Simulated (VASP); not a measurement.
# Ag (Fm-3m) in VASP: further runs

Runs on Ag. Level: BLYP. Tasks: single point, relaxation of cell and atoms.

Everything below comes from runs of VASP 6.6.1. Logs are shortened: lines on timing, memory, paths and dates and some standing lists are left out, and cuts for length are marked.

## (1) The cell of the first run

Symmetry: Fm-3m, No. 225, cubic system. The conventional cell has a = 4.258 Å, b = 4.258 Å, c = 4.258 Å, α = 90.00°, β = 90.00°, γ = 90.00°. Ag (site symmetry m-3m) has 12 Ag at 3.01 Å within 4.0 Å.

## (2) Single point, BLYP

INCAR

```
AGGAC = 1.0
AGGAX = 1.0
ALDAC = 0.0
ALDAX = 1.0
ALGO = Fast
EDIFF = 1E-7
ENCUT = 520
GGA = B5
ISIF = 2
ISMEAR = 1
LASPH = True
LCHARG = True
LELF = True
LREAL = False
LVHAR = True
LWAVE = False
NBANDS = 12
NELM = 80
PREC = Accurate
SIGMA = 0.25
```

KPOINTS

```
k-points
0
Gamma
  34 34 34
```

POSCAR

```
Ag
1.0
    0.0000000000      2.1288485407      2.1288485407
    2.1288485407      0.0000000000      2.1288485407
    2.1288485407      2.1288485407      0.0000000000
Ag
1
Direct
    0.0000000000      0.0000000000      0.0000000000
```

Potentials or basis: VASP PAW PBE potentials, release 64 (Ag).

Launch:

```bash
cat potpaw_PBE.64/Ag/POTCAR > POTCAR
mpirun -np 1 vasp_std > vasp.out
```

OUTCAR:

```text
EDIFF = 1E-7
   ENCUT = 520
   GGA = B5
   ISIF = 2
   ISMEAR = 1
   LASPH = True
   LREAL = False
   NELM = 80
   PREC = Accurate

 ion  position               nearest neighbor table
   1  0.000  0.000  0.000-

  LATTYP: Found a face centered cubic cell.
 ALAT       =     4.2576970814

  Lattice vectors:

 A1 = (   0.0000000000,   2.1288485407,   2.1288485407)
 A2 = (   2.1288485407,   0.0000000000,   2.1288485407)
 A3 = (   2.1288485407,   2.1288485407,   0.0000000000)

Analysis of symmetry for initial positions (statically):
=====================================================================
 Subroutine PRICEL returns:
 Original cell was already a primitive cell.

 Routine SETGRP: Setting up the symmetry group for a
 face centered cubic supercell.

 Subroutine GETGRP returns: Found 48 space group operations
 (whereof 48 operations were pure point group operations)
 out of a pool of 48 trial point group operations.

The static configuration has the point symmetry O_h .

Analysis of symmetry for dynamics (positions and initial velocities):
=====================================================================
 Subroutine PRICEL returns:
 Original cell was already a primitive cell.

 Routine SETGRP: Setting up the symmetry group for a
 face centered cubic supercell.

 Subroutine GETGRP returns: Found 48 space group operations
 (whereof 48 operations were pure point group operations)
 out of a pool of 48 trial point group operations.

The dynamic configuration has the point symmetry O_h .

 Subroutine INISYM returns: Found 48 space group operations
 (whereof 48 operations are pure point group operations),
 and found     1 'primitive' translations

----------------------------------------------------------------------------------------

                                     Primitive cell

  volume of cell :      19.2959

  direct lattice vectors                    reciprocal lattice vectors
     0.000000000  2.128848541  2.128848541    -0.234868752  0.234868752  0.234868752
     2.128848541  0.000000000  2.128848541     0.234868752 -0.234868752  0.234868752
     2.128848541  2.128848541  0.000000000     0.234868752  0.234868752 -0.234868752

  length of vectors
     3.010646478  3.010646478  3.010646478     0.406804612  0.406804612  0.406804612

  position of ions in fractional coordinates (direct lattice)
     0.000000000  0.000000000  0.000000000

  ion indices of the primitive-cell ions
   primitive index   ion index
                 1           1

----------------------------------------------------------------------------------------

 KPOINTS: k-points

Automatic generation of k-mesh.
 Grid dimensions read from file:
 generate k-points for:   34   34   34

 Generating k-lattice:

  Cartesian coordinates                     Fractional coordinates (reciprocal lattice)
    -0.006907904  0.006907904  0.006907904     0.029411765  0.000000000  0.000000000
     0.006907904 -0.006907904  0.006907904     0.000000000  0.029411765  0.000000000
     0.006907904  0.006907904 -0.006907904     0.000000000  0.000000000  0.029411765

  Length of vectors
     0.011964842  0.011964842  0.011964842

  Shift w.r.t. Gamma in fractional coordinates (k-lattice)
     0.000000000  0.000000000  0.000000000

 Subroutine IBZKPT returns following result:
 ===========================================

 Found   1059 irreducible k-points:

 Following reciprocal coordinates:
            Coordinates               Weight
  0.000000  0.000000  0.000000      1.000000
  0.029412  0.000000  0.000000      8.000000
  0.058824  0.000000  0.000000      8.000000
  0.088235  0.000000  0.000000      8.000000
  0.117647  0.000000  0.000000      8.000000
  0.147059  0.000000  0.000000      8.000000
[... 16 lines left out ...]
  0.147059  0.029412  0.000000     24.000000
  0.176471  0.029412  0.000000     24.000000
 [... further k-points ...]
   k-points           NKPTS =   1059   k-points in BZ     NKDIM =   1059   number of bands    NBANDS=     12
   number of dos      NEDOS =    301   number of ions     NIONS =      1
   total plane-waves  NPLWV =  13824
   dimension x,y,z NGX =    24 NGY =   24 NGZ =   24
   dimension x,y,z NGXF=    48 NGYF=   48 NGZF=   48
   ions per type =               1
   NGX,Y,Z   is equivalent  to a cutoff of  13.25, 13.25, 13.25 a.u.
   NGXF,Y,Z  is equivalent  to a cutoff of  26.51, 26.51, 26.51 a.u.
 SYSTEM =  unknown system
   PREC   = accura    normal or accurate (medium, high low for compatibility)
   ISTART =      0    job   : 0-new  1-cont  2-samecut
   ICHARG =      2    charge: 1-file 2-atom 10-const
   ISPIN  =      1    spin polarized calculation?
   LNONCOLLINEAR =      F non collinear calculations
   LSORBIT =      F    spin-orbit coupling
   LASPH  =      T    aspherical Exc in radial PAW
   ENCUT  =  520.0 eV  38.22 Ry    6.18 a.u.   5.60  5.60  5.60*2*pi/ulx,y,z
   NELM   =     80;   NELMIN=  2; NELMDL= -5     # of ELM steps
   EDIFF  = 0.1E-06   stopping-criterion for ELM
   LREAL  =      F    real-space projection
   EDIFFG = 0.1E-05   stopping-criterion for IOM
   NSW    =      0    number of steps for IOM
   IBRION =     -1    ionic relax: 0-MD 1-quasi-New 2-CG
   NFREE  =      0    steps in history (QN), initial steepest desc. (CG)
   ISIF   =      2    stress and relaxation
   ISYM   =      2    0-nonsym 1-usesym 2-fastsym
   POTIM  = 0.5000    time-step for ionic-motion
   TEBEG  =    0.0;   TEEND  =   0.0 temperature during run
   PSTRESS=    0.0 pullay stress
   NELECT =      11.0000    total number of electrons
   NUPDOWN=      -1.0000    fix difference up-down
   EMIN   =  10.00;   EMAX   =-10.00  energy-range for DOS
   EFERMI =   0.00;   METHOD = LEGACY
   ISMEAR =     1;   SIGMA  =   0.25  broadening in eV -4-tet -1-fermi 0-gaus
   EFERMI_NEDOS =   21; number of points for ismear=-14 and -15
   IALGO  =     68    algorithm
   IMIX   =      4    mixing-type and parameters
     AMIX     =   0.40;   BMIX     =  1.00
     AMIX_MAG =   1.60;   BMIX_MAG =  1.00
  volume/ion in A,a.u.               =      19.30       130.21
  Fermi-wavevector in a.u.,A,eV,Ry     =   1.357431  2.565172 25.070337  1.842618
  Thomas-Fermi vector in A             =   2.484350
   LORBIT       =      0    0 simple, 1 ext, 2 COOP (PROOUT), +10 PAW based schemes
   GGA     = B5    functional components
   LHFCALC =     F    Hartree Fock is set to
   AEXX    =    0.0000 exact exchange contribution
   IVDW    =     0    specifies the selected vdW correction
   LEPSILON=     F    determine dielectric tensor
   LRPA    =     F    only Hartree local field effects (RPA)
 non-spin polarized calculation
 RMM-DIIS sequential band-by-band and
 Methfessel and Paxton  Order N= 1 SIGMA  =   0.25
  energy-cutoff  :      520.00
  volume of cell :       19.30
 maximum number of plane-waves:       534
   NGX = 11   NGY = 11   NGZ = 11

 number of electron      11.0000000 magnetization

 Free energy of the ion-electron system (eV)
  ---------------------------------------------------
  ext. energy  EPLUGINS =         0.00000000
  ---------------------------------------------------
  free energy    TOTEN  =        -2.09344802 eV

  energy without entropy =       -2.09304047  energy(sigma->0) =       -2.09331217

 E-fermi :   7.4091     XC(G=0): -10.9286

 val. band max:        7.4052038665   @ k =   0.5000   0.2941   0.0882
 cond. band min:       7.4126320496   @ k =  -0.2647   0.2647   0.0882
 fundamental gap:      0.0074281830
 Fermi energy:         7.4091108088

 k-point     1 :       0.0000    0.0000    0.0000
  band No.  band energies     occupation
      1       0.4723      2.00000
      2       2.8383      2.00000
      3       2.8383      2.00000
      4       2.8383      2.00000
      5       3.6642      2.00000
      6       3.6642      2.00000
      7      23.3135      0.00000
      8      25.8842      0.00000
      9      25.8842      0.00000
     10      25.8842      0.00000
     11      30.9813      0.00000
     12      31.0262      0.00000

 k-point     2 :       0.0294    0.0000    0.0000
  band No.  band energies     occupation
      1       0.4970      2.00000
      2       2.8335      2.00000
      3       2.8447      2.00000
      4       2.8447      2.00000
      5       3.6619      2.00000
      6       3.6619      2.00000
      7      23.3110      0.00000
      8      25.6275      0.00000
      9      25.8835      0.00000
     10      25.8835      0.00000
     11      30.8681      0.00000
     12      30.9949      0.00000

 k-point     3 :       0.0588    0.0000    0.0000
  band No.  band energies     occupation
      1       0.5705      2.00000
      2       2.8202      2.00000
      3       2.8631      2.00000
      4       2.8631      2.00000
      5       3.6556      2.00000
      6       3.6556      2.00000
      7      23.2749      0.00000
      8      25.0121      0.00000
      9      25.8802      0.00000
     10      25.8802      0.00000
     11      30.5007      0.00000
     12      30.9344      0.00000
[... 286 lines left out ...]
 k-point    23 :       0.1471    0.0294    0.0000
  band No.  band energies     occupation
      1       0.9999      2.00000
      2       2.7592      2.00000
      3       2.9600      2.00000
      4       2.9629      2.00000
      5       3.5998      2.00000
      6       3.6783      2.00000
      7      21.8084      0.00000
      8      23.9569      0.00000
      9      25.2808      0.00000
     10      26.2630      0.00000
     11      29.1503      0.00000
     12      30.6926      0.00000

 k-point    24 :       0.1765    0.0294    0.0000
  band No.  band energies     occupation
      1       1.2074      2.00000
      2       2.7647      2.00000
      3       2.9943      2.00000
      4       2.9944      2.00000
      5       3.6041      2.00000
      6       3.6941      2.00000
      7      20.7626      0.00000
      8      23.9268      0.00000
      9      25.1392      0.00000
     10      26.3490      0.00000
     11      28.7363      0.00000
     12      30.4617      0.00000

 [... further k-points ...]

------------------------ aborting loop because EDIFF is reached ----------------------------------------

  FORCE on cell =-STRESS in cart. coord.  units (eV):
  Direction    XX          YY          ZZ          XY          YZ          ZX
  --------------------------------------------------------------------------------------
  -------------------------------------------------------------------------------------
  Total        0.0125594      0.0125594      0.0125594      0.0000000      0.0000000     -0.0000000
  in kB        1.0428303      1.0428303      1.0428303      0.0000000      0.0000000     -0.0000000
  external PRESSURE =       1.0428303 kB  Pullay stress =       0.0000000 kB

 VOLUME and BASIS-vectors are now :
 -----------------------------------------------------------------------------
  energy-cutoff  :      520.00
  volume of cell :       19.30
      direct lattice vectors                 reciprocal lattice vectors
     0.000000000  2.128848541  2.128848541    -0.234868752  0.234868752  0.234868752
     2.128848541  0.000000000  2.128848541     0.234868752 -0.234868752  0.234868752
     2.128848541  2.128848541  0.000000000     0.234868752  0.234868752 -0.234868752

 POSITION                                       TOTAL-FORCE (eV/Angst)
 -----------------------------------------------------------------------------------
      0.00000      0.00000      0.00000        -0.000000      0.000000      0.000000
 -----------------------------------------------------------------------------------
    total drift:                               -0.000000      0.000000     -0.000000

  FREE ENERGIE OF THE ION-ELECTRON SYSTEM (eV)
  ---------------------------------------------------
  free  energy   TOTEN  =        -2.0934480211 eV

  energy  without entropy=       -2.0930404655  energy(sigma->0) =       -2.09331217
```

Run time: 2.4 min. Hardware: 1 thread of Intel Xeon Platinum 8259CL at 2.50GHz (Skylake/Cascade Lake), shared host; peak memory 0.34 GiB.

What came out:

```yaml
Free_energy: -2.0934 eV
Pressure: 0.1 GPa
```

Caveat: the PAW data sets were made with another functional, which shifts forces and pressure a little.

## (3) Relaxation of cell and atoms, BLYP

This run uses another cell than the first one, of 17.05 Å³/atom, 0.884 times its volume.

INCAR

```
SYSTEM = Ag
PREC = Accurate ; ENCUT = 600
EDIFF = 1E-6 ; ISMEAR = 1
SIGMA = 0.25 ; LREAL = .FALSE.
LASPH = .TRUE. ; NELM = 100
ALGO = Fast ; ISIF = 3
LWAVE = .FALSE. ; LCHARG = .FALSE.
GGA = B5 ; ALDAX = 1.0
AGGAX = 1.0 ; AGGAC = 1.0
ALDAC = 0.0 ; IBRION = 2
NSW = 80 ; EDIFFG = -0.005
```

KPOINTS

```
regular mesh
0
G
  34 34 34
  0 0 0
```

POSCAR

```
Ag
1.0
    0.0000000000      2.0427500000      2.0427500000
    2.0427500000      0.0000000000      2.0427500000
    2.0427500000      2.0427500000      0.0000000000
Ag
1
Direct
    0.0000000000      0.0000000000      0.0000000000
```

Potentials or basis: VASP PAW PBE potentials, release 64 (Ag).

Launch:

```bash
cat potpaw_PBE.64/Ag/POTCAR > POTCAR
mpirun -np 1 vasp_std > vasp.out
```

Wall time 5.7 min (1 thread of Intel Xeon Platinum 8259CL at 2.50GHz (Skylake/Cascade Lake), shared host); peak memory 0.36 GiB.

Results (log left out):

- Free energy: -2.0917 eV
- Relaxed volume: 19.30 Å³/atom
- Relaxed cell: a = 3.011 Å, b = 3.011 Å, c = 3.011 Å, α = 60.00°, β = 60.00°, γ = 60.00°
- Space group after relaxing (to 0.05 Å): Fm-3m (No. 225)
- Energy gained by relaxing: 75.7 meV/atom
- Ionic steps: 5
- Pressure after relaxing: 0.0 GPa

The path:
| step | energy change (eV) | largest force (eV/Å) | pressure (GPa) | volume (Å³) |
| --- | --- | --- | --- | --- |
| 1 | 0.0000 | 0.0000 | 12.26 | 17.05 |
| 2 | -0.0628 | 0.0000 | -3.57 | 20.47 |
| 3 | -0.0757 | 0.0000 | 0.31 | 19.30 |
| 4 | -0.0756 | 0.0000 | -0.28 | 19.39 |
| 5 | -0.0757 | 0.0000 | 0.04 | 19.30 |

Final structure:
```cif
data_structure
_symmetry_space_group_name_H-M 'P 1'
_symmetry_Int_Tables_number 1
_cell_length_a 3.0111
_cell_length_b 3.0111
_cell_length_c 3.0111
_cell_angle_alpha 60.000
_cell_angle_beta 60.000
_cell_angle_gamma 60.000
_cell_volume 19.30
loop_
_atom_site_label
_atom_site_type_symbol
_atom_site_fract_x
_atom_site_fract_y
_atom_site_fract_z
_atom_site_occupancy
Ag1 Ag 0.00000 0.00000 0.00000 1
```

Levels at points of the mesh, in eV from the Fermi level:
```
           k point  band 4  band 5  band 6  band 7  band 8  band 9
(0.00, 0.00, 0.00)   -4.57   -3.74   -3.74   15.90   18.47   18.47
(0.50, 0.00, 0.00)   -3.10   -3.10   -0.01    2.81   15.18   16.37
(0.50, 0.50, 0.00)   -2.93   -2.93    1.72    5.70    9.93    9.93
```

Caveat: the PAW data sets were made with another functional, which shifts forces and pressure a little; the volume moved by +13 % from the deposited cell, more than functionals usually miss. Zero-point motion and thermal expansion aren't in these numbers.
